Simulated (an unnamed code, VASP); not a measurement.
# ZnS: VASP beside the unnamed code, part 2 of 2

Wanted: the spread between two codes on one cell, functional and k mesh. The cell is taken from a series of runs on this material, whose earlier steps may have relaxed, scaled, displaced or heated it; both programs get it as it stands.

VASP 6.6.1 and the unnamed code.

So far: Starting point; VASP: zone-centre phonons, PBE.

**3. The unnamed code: zone-centre phonons, PBE**

Level of this step: the unnamed code beside VASP: Kohn-Sham DFT, plane waves, PBE (unnamed code).

The unnamed code runs on its PAW soft_1 files.

The same cell, functional and mesh now go to the unnamed code, which takes its cutoff from its data sets.

Input file input.yaml:

```yaml
crystal:
  lattice:
    - [0.0, 2.8034857843, 2.6255802942]
    - [2.8034857843, 0.0, 2.6255802942]
    - [2.8034857843, 2.8034857843, 0.0]
  atoms:
    - { symbol: S, position: [0.0, 0.0, 0.0] }
    - { symbol: Zn, position: [0.75, 0.75, 0.75] }
kpoints:
  mp_grid: { grid: [12, 12, 12] }
hamiltonian:
  xc: pbe
  pseudopotentials: { kind: paw, paw: { folder: soft_1 } }
scf:
  occupations: { method: fixed }
output:
  eigenvalues: true
phonons:
  method: dfpt
  dielectric: true
  rigid_motions: translations
```

Launch:

```
$ dft run input.yaml --threads 4 --pin off --max-ram 10240MiB --backend cpu --events-out ev --progress --plain --runs-dir out
```

Numbers of over 12 decimals in the logs are rounded to 6 here.

What it wrote:

```text
Engine: dft, aarch64-unknown-linux-gnu
Pseudopotentials: kind: paw
Pseudopotential: S, paw, valence charge 6, recommended cutoff 420 eV (normal), soft_1/S.paw
Pseudopotential: Zn, paw, valence charge 12, recommended cutoff 420 eV (normal), soft_1/Zn.paw
Functional definition: PBE
  parameter kappa = 0.804
  parameter beta = 0.066725
  exchange = pbe_x(kappa = kappa, mu = beta*pi^2/3)
  correlation = pbe_c(beta = beta)
Crystal: 2 atoms, lattice volume = 41.272 Å³
Basis set: ecut = 420 eV, 821 PW (Γ), exchange–correlation on 54×54×54 points (8 copies of the dense FFT grid, shifted against one another)
Bands: 13, of which v1, the nominal top of the filled ones, is band 9 counted from 1 (8 counted from 0)
Symmetry: 8 space group operations
k-points: 868 of 1728 (irreducible under 1 space group operation, time reversal used)
Non-local potential: S, projectors of the file, l = 0: 2, l = 1: 2, l = 2: 1
Non-local potential: Zn, projectors of the file, l = 0: 2, l = 1: 2, l = 2: 3, l = 3: 1
PAW form: soft (Blöchl's): semilocal exchange-correlation on the pseudo side does not see the compensation charge
PAW one-centre angular grid: S, 110 points (default); XC on 64 Gauss nodes
PAW one-centre angular grid: Zn, 590 points (default); XC on 64 Gauss nodes
Initial density: superposition of atomic densities (chi_scale 0.1, normalization cell, long waves kept (reshape's long-wave potential 0.00 eV rms))
Initial wavefunctions: pseudopotential atomic-orbital guess
Functional: x = pbe(κ = 0.804, μ = 0.219515), c = pbe(β = 0.066725)
SCF iter   1: F=—  HF=-4222.811107 eV  |F-HF|=—  |Δ(HF+E_count)|=         —  Δρ=4.12e-2  dr2=4.16e-1  ethr=3.10e-3  ⟨swp⟩=5.1  Hψ=67151  notcnv=0  defer=1699
preconditioner: auto → none  [insulator: Δε(μ)=1.971 eV  Ē_g=12.346 eV  n_scr=12 (ndim 8)  ℏωp=24.5 eV  f_vac=0.000  ε∞_Penn≈4.9]
SCF iter   2: F=—  HF=-4222.729301 eV  |F-HF|=—  |Δ(HF+E_count)|=   8.18e-2  Δρ=1.40e-2  dr2=4.59e-2  ethr=2.31e-3  ⟨swp⟩=2.0  Hψ=26942  notcnv=0  defer=1702
SCF iter   3: F=—  HF=-4222.720478 eV  |F-HF|=—  |Δ(HF+E_count)|=   8.82e-3  Δρ=1.02e-2  dr2=2.10e-2  ethr=2.55e-4  ⟨swp⟩=2.0  Hψ=20014  notcnv=0  defer=1718
SCF iter   4: F=—  HF=-4222.717371 eV  |F-HF|=—  |Δ(HF+E_count)|=   3.11e-3  Δρ=2.34e-3  dr2=1.74e-3  ethr=1.17e-4  ⟨swp⟩=2.0  Hψ=26890  notcnv=0  defer=1722
SCF iter   5: F=—  HF=-4222.717277 eV  |F-HF|=—  |Δ(HF+E_count)|=   9.42e-5  Δρ=6.11e-4  dr2=8.71e-5  ethr=9.68e-6  ⟨swp⟩=2.2  Hψ=18906  notcnv=0  defer=1732
SCF iter   6: F=—  HF=-4222.717317 eV  |F-HF|=—  |Δ(HF+E_count)|=   3.96e-5  Δρ=8.82e-5  dr2=1.53e-6  ethr=4.84e-7  ⟨swp⟩=2.7  Hψ=19703  notcnv=0  defer=990
SCF iter   7: F=—  HF=-4222.717317 eV  |F-HF|=—  |Δ(HF+E_count)|=   9.85e-8  Δρ=1.13e-5  dr2=3.87e-8  ethr=8.50e-9  ⟨swp⟩=2.0  Hψ=17688  notcnv=0
SCF iter   8: F=—  HF=-4222.717317 eV  |F-HF|=—  |Δ(HF+E_count)|=   1.02e-8  Δρ=1.03e-6  dr2=3.96e-10  ethr=2.15e-10  ⟨swp⟩=2.0  Hψ=18362  notcnv=0
SCF iter   9: F=-4222.717317 eV  HF=-4222.717317 eV  |F-HF|=4.64e-11  |Δ(HF+E_count)|=  1.17e-10  Δρ=3.12e-7  dr2=1.70e-11  ethr=1.00e-12  ⟨swp⟩=9.2  Hψ=84933  notcnv=0
SCF 1 converged in 9 iterations: F = -4222.717317 eV  dr2 = 1.70e-11
  greatest PAW one-centre occupation: 0.984 electrons in one spin orbital (limit 2), on the Zn atom at site 1 (counted from 0), in its partial waves of l = 2
NSCF: frozen V_eff on 3 k-points
DFPT response loops at Γ: preconditioner auto → none (the input reference at scf.mixing.eps_inf says where Resta's filter doesn't serve); β = 0.50; Broyden in place of MSR1
── the response to a field inside a basis, on 12×12×12 k-points: an SCF that follows is theirs, and a resumed run solves both again ──
Bands: 10, of which v1, the nominal top of the filled ones, is band 9 counted from 1 (8 counted from 0)
k-points: 468 of 1728 (irreducible under 2 space group operations, time reversal used)
Initial density: handed on by an earlier stage of this run
Initial wavefunctions: pseudopotential atomic-orbital guess (no wavefunctions were taken with the density)
Eigensolver: Dense (468 Hₖ)
SCF iter   1: F=—  HF=-4222.717717 eV  |F-HF|=—  |Δ(HF+E_count)|=         —  Δρ=3.46e-4  dr2=1.80e-5  ethr=1.00e-1
preconditioner: auto → none  [insulator: Δε(μ)=1.966 eV  Ē_g=9.629 eV  n_scr=12 (ndim 8)  ℏωp=24.5 eV  f_vac=0.033  ε∞_Penn≈7.5]
SCF iter   2: F=—  HF=-4222.717713 eV  |F-HF|=—  |Δ(HF+E_count)|=   4.61e-6  Δρ=3.88e-4  dr2=2.67e-5  ethr=1.00e-7
SCF iter   3: F=—  HF=-4222.717727 eV  |F-HF|=—  |Δ(HF+E_count)|=   1.41e-5  Δρ=3.54e-4  dr2=3.05e-5  ethr=1.00e-7
SCF iter   4: F=-4222.717712 eV  HF=-4222.717712 eV  |F-HF|=2.01e-8  |Δ(HF+E_count)|=   1.51e-5  Δρ=1.64e-5  dr2=5.84e-8  ethr=1.00e-7
SCF 1 converged in 4 iterations: F = -4222.717712 eV  dr2 = 5.84e-8
DFPT response loops at Γ: mixed as the last ones told, above
SCF converged after 9 iterations
Free energy (F): -4222.717317 eV
Harris-Foulkes:  -4222.717317 eV  (|F-HF|=4.64e-11)
Internal energy: -4222.717317 eV  (E = F + TS)
E sigma→0 (E₀):  -4222.717317 eV
Fermi energy:    5.326244 eV
--- Per-component energies (eV) ---
  E_band       = -2.828624
  E_kinetic    = 251.832206
  E_local      = -2295.155539  (includes V_loc(G=0)·N_el)
  E_nonlocal   = 855.046870
  E_hartree    = 874.304789
  E_xc         = -166.758597
  E_vxc        = -132.928821  (∫ρ·V_xc dr)
  E_paw        = -2506.631317  (= ΣΔE_a)
  E_vpaw       = -430.232445  (= ΣTr[D̂ρ^β])
  E_aug_tail   = -0.000257  (compensation charges beyond the density's cutoff)
  E_ewald      = -1235.355472
  E_smearing   = -0.000000  (= −TS)
  E_closure    = 0.000000  (closes the sum)
  Σ components = -4222.717317   (vs F -4222.717317, Δ=0.00e0)
--- Band table (eV; the first three rows and the last of 868) ---
  k-point 0: bands = [... 5 lower, -0.5195, 5.1301, 5.1301, 5.3262, 7.0959, 11.6232, 11.6278, 11.6278]
  k-point 1: bands = [... 5 lower, -0.5210, 4.6058, 5.0598, 5.2161, 7.5706, 11.5050, 11.7315, 11.7713]
  k-point 2: bands = [... 5 lower, -0.5239, 3.5613, 4.8780, 5.0655, 8.2275, 11.4701, 11.9491, 12.1003]
  k-point 867: bands = [... 5 lower, -0.3412, 0.2168, 4.2378, 4.5584, 8.3605, 11.8672, 12.4596, 13.9071]
--- Phonons (Γ-DFPT): 4 representative perturbations + reference, on 868 of 1728 k-points (Σ response iterations 12) ---
  k mesh reduced under 1 symmetry operation, with k and −k counted as one. Each operation leaves every solved perturbation unchanged. A smaller set is not considered because the run solves the response to a homogeneous field
  ASR residual: 2.557e-4 → 0.000e0 eV/Å²; symmetrization residual: 7.705e-6 eV/Å²
  ASR residual per site (eV/Å²): 7.20e-5 2.56e-4
  Γ frequencies (cm⁻¹): 0.00 0.00 0.00 244.90 249.29 249.29
  ε∞ (high-frequency dielectric tensor):
        6.074071    -0.000000    -0.000000
       -0.000000     6.074071     0.000000
       -0.000000     0.000000     5.825607
  ε⁰ (static dielectric tensor: ions relaxed, cell fixed):
       10.063566    -0.000000    -0.000000
       -0.000000    10.063566     0.000000
       -0.000000     0.000000     9.299689
  ε⁰ − ε∞ (ionic part):
        3.989495     0.000000     0.000000
        0.000000     3.989495     0.000000
        0.000000     0.000000     3.474083
  softest optical mode at Γ: 244.90 cm⁻¹; the repairs (sum rule, projections) moved no ω² at Γ by more than (1.21 cm⁻¹)²
  Born effective charges Z* (e; rows j = field, columns β = displacement):
    site 0:
        -2.11503   -0.00000   -0.00000
         0.00000   -2.11503   -0.00000
        -0.00000   -0.00000   -1.93893
    site 1:
         2.11503    0.00000    0.00000
         0.00000    2.11503    0.00000
         0.00000    0.00000    1.93893
  Z* charge neutrality: 5.540e-4 e pre-enforcement
  solved inside a basis spanned on kpoints, on 12×12×12 k-points, its susceptibility summed on 16×16×16: ε∞ is read to err by 1.6e-2, Z* by 1.3e-2 e (field_mesh: kpoints solves on kpoints); Z* is corrected for what the basis lacks
  optical modes at Γ without the LO–TO term, one row a degenerate level:
      ω (cm⁻¹)  modes    IR ((D/Å)²/amu)
        244.90      1             4.0320
        249.29      2             9.5952
  optical modes at Γ + LO–TO along q̂ = [1.0000, 0.0000, 0.0000]:
      ω (cm⁻¹)  modes    IR ((D/Å)²/amu)
        244.90      1             4.0320
        249.29      1             4.7976
        320.88      1             4.7976
  optical modes at Γ + LO–TO along q̂ = [0.0000, 1.0000, 0.0000]:
      ω (cm⁻¹)  modes    IR ((D/Å)²/amu)
        244.90      1             4.0320
        249.29      1             4.7976
        320.88      1             4.7976
  optical modes at Γ + LO–TO along q̂ = [0.0000, 0.0000, 1.0000]:
      ω (cm⁻¹)  modes    IR ((D/Å)²/amu)
        249.29      2             9.5952
        309.42      1             4.0320
```

Wall time 2.1 min (4 threads of Arm Neoverse V1, shared host); peak memory 1.9 GiB.

In the SCF lines HF is the Harris–Foulkes energy and dr2 the Hartree energy of the density residual, in eV; the loop may stop once dr2 is under the threshold and the program's other checks hold. Hψ counts applications of the Hamiltonian.

**4. Differences**

Known differences besides the potentials themselves: fixed occupations in the unnamed code, narrow Gaussian smearing in VASP; VASP's response is taken on the typed mesh, the unnamed code refines its own for the field response alone; the cutoff is 420 eV in the unnamed code and 500 eV in VASP. Total energies have different zeros and are not compared.

The two programs side by side:

| quantity | unnamed code | VASP | difference |
| --- | --- | --- | --- |
| ε∞ xx | 6.07 | 6.07 | +0.12 % |
| ε∞ yy | 6.07 | 6.07 | +0.12 % |
| ε∞ zz | 5.83 | 5.83 | -0.02 % |
| Born charge of S1 (mean of the diagonal) (e) | -2.06 | -2.07 | +0.02 |
| Born charge of Zn2 (mean of the diagonal) (e) | 2.06 | 2.07 | -0.02 |
| optical mode 1 (cm⁻¹) | 244.9 | 245.8 | -0.37 % |
| optical mode 2 to 3 (cm⁻¹) | 249.3 | 249.6 | -0.12 % |

Modes are paired by rising frequency, not by their patterns, so a pair may set unlike modes beside each other; they are those without the splitting of longitudinal modes.

**5. Summary of results**

| Quantity | Value |
| --- | --- |
| r.m.s. difference of the optical zone-centre modes, each program's sorted by frequency (zone-centre phonons, PBE) | 0.58 cm⁻¹ |

The r.m.s. difference of the optical zone-centre modes, each program's sorted by frequency is 0.58 cm⁻¹ (zone-centre phonons, PBE). How closely two codes agree says nothing of how well the functional describes the real material.

[Lines on the potential files, build, host, timing and source positions are cut from VASP's logs without a mark.]

[Logs are printed without paths, hosts, clocks, repeated set-up lines and the standing remarks that a program may print on its own settings, such as how far it seeks lower states.]

[Hosts, paths, dates, database ids (printed as entryN), source tags and the programs' standing remarks are cut or masked in the printed files.]

[VASP runs that did not converge can be left out without a line of their own.]
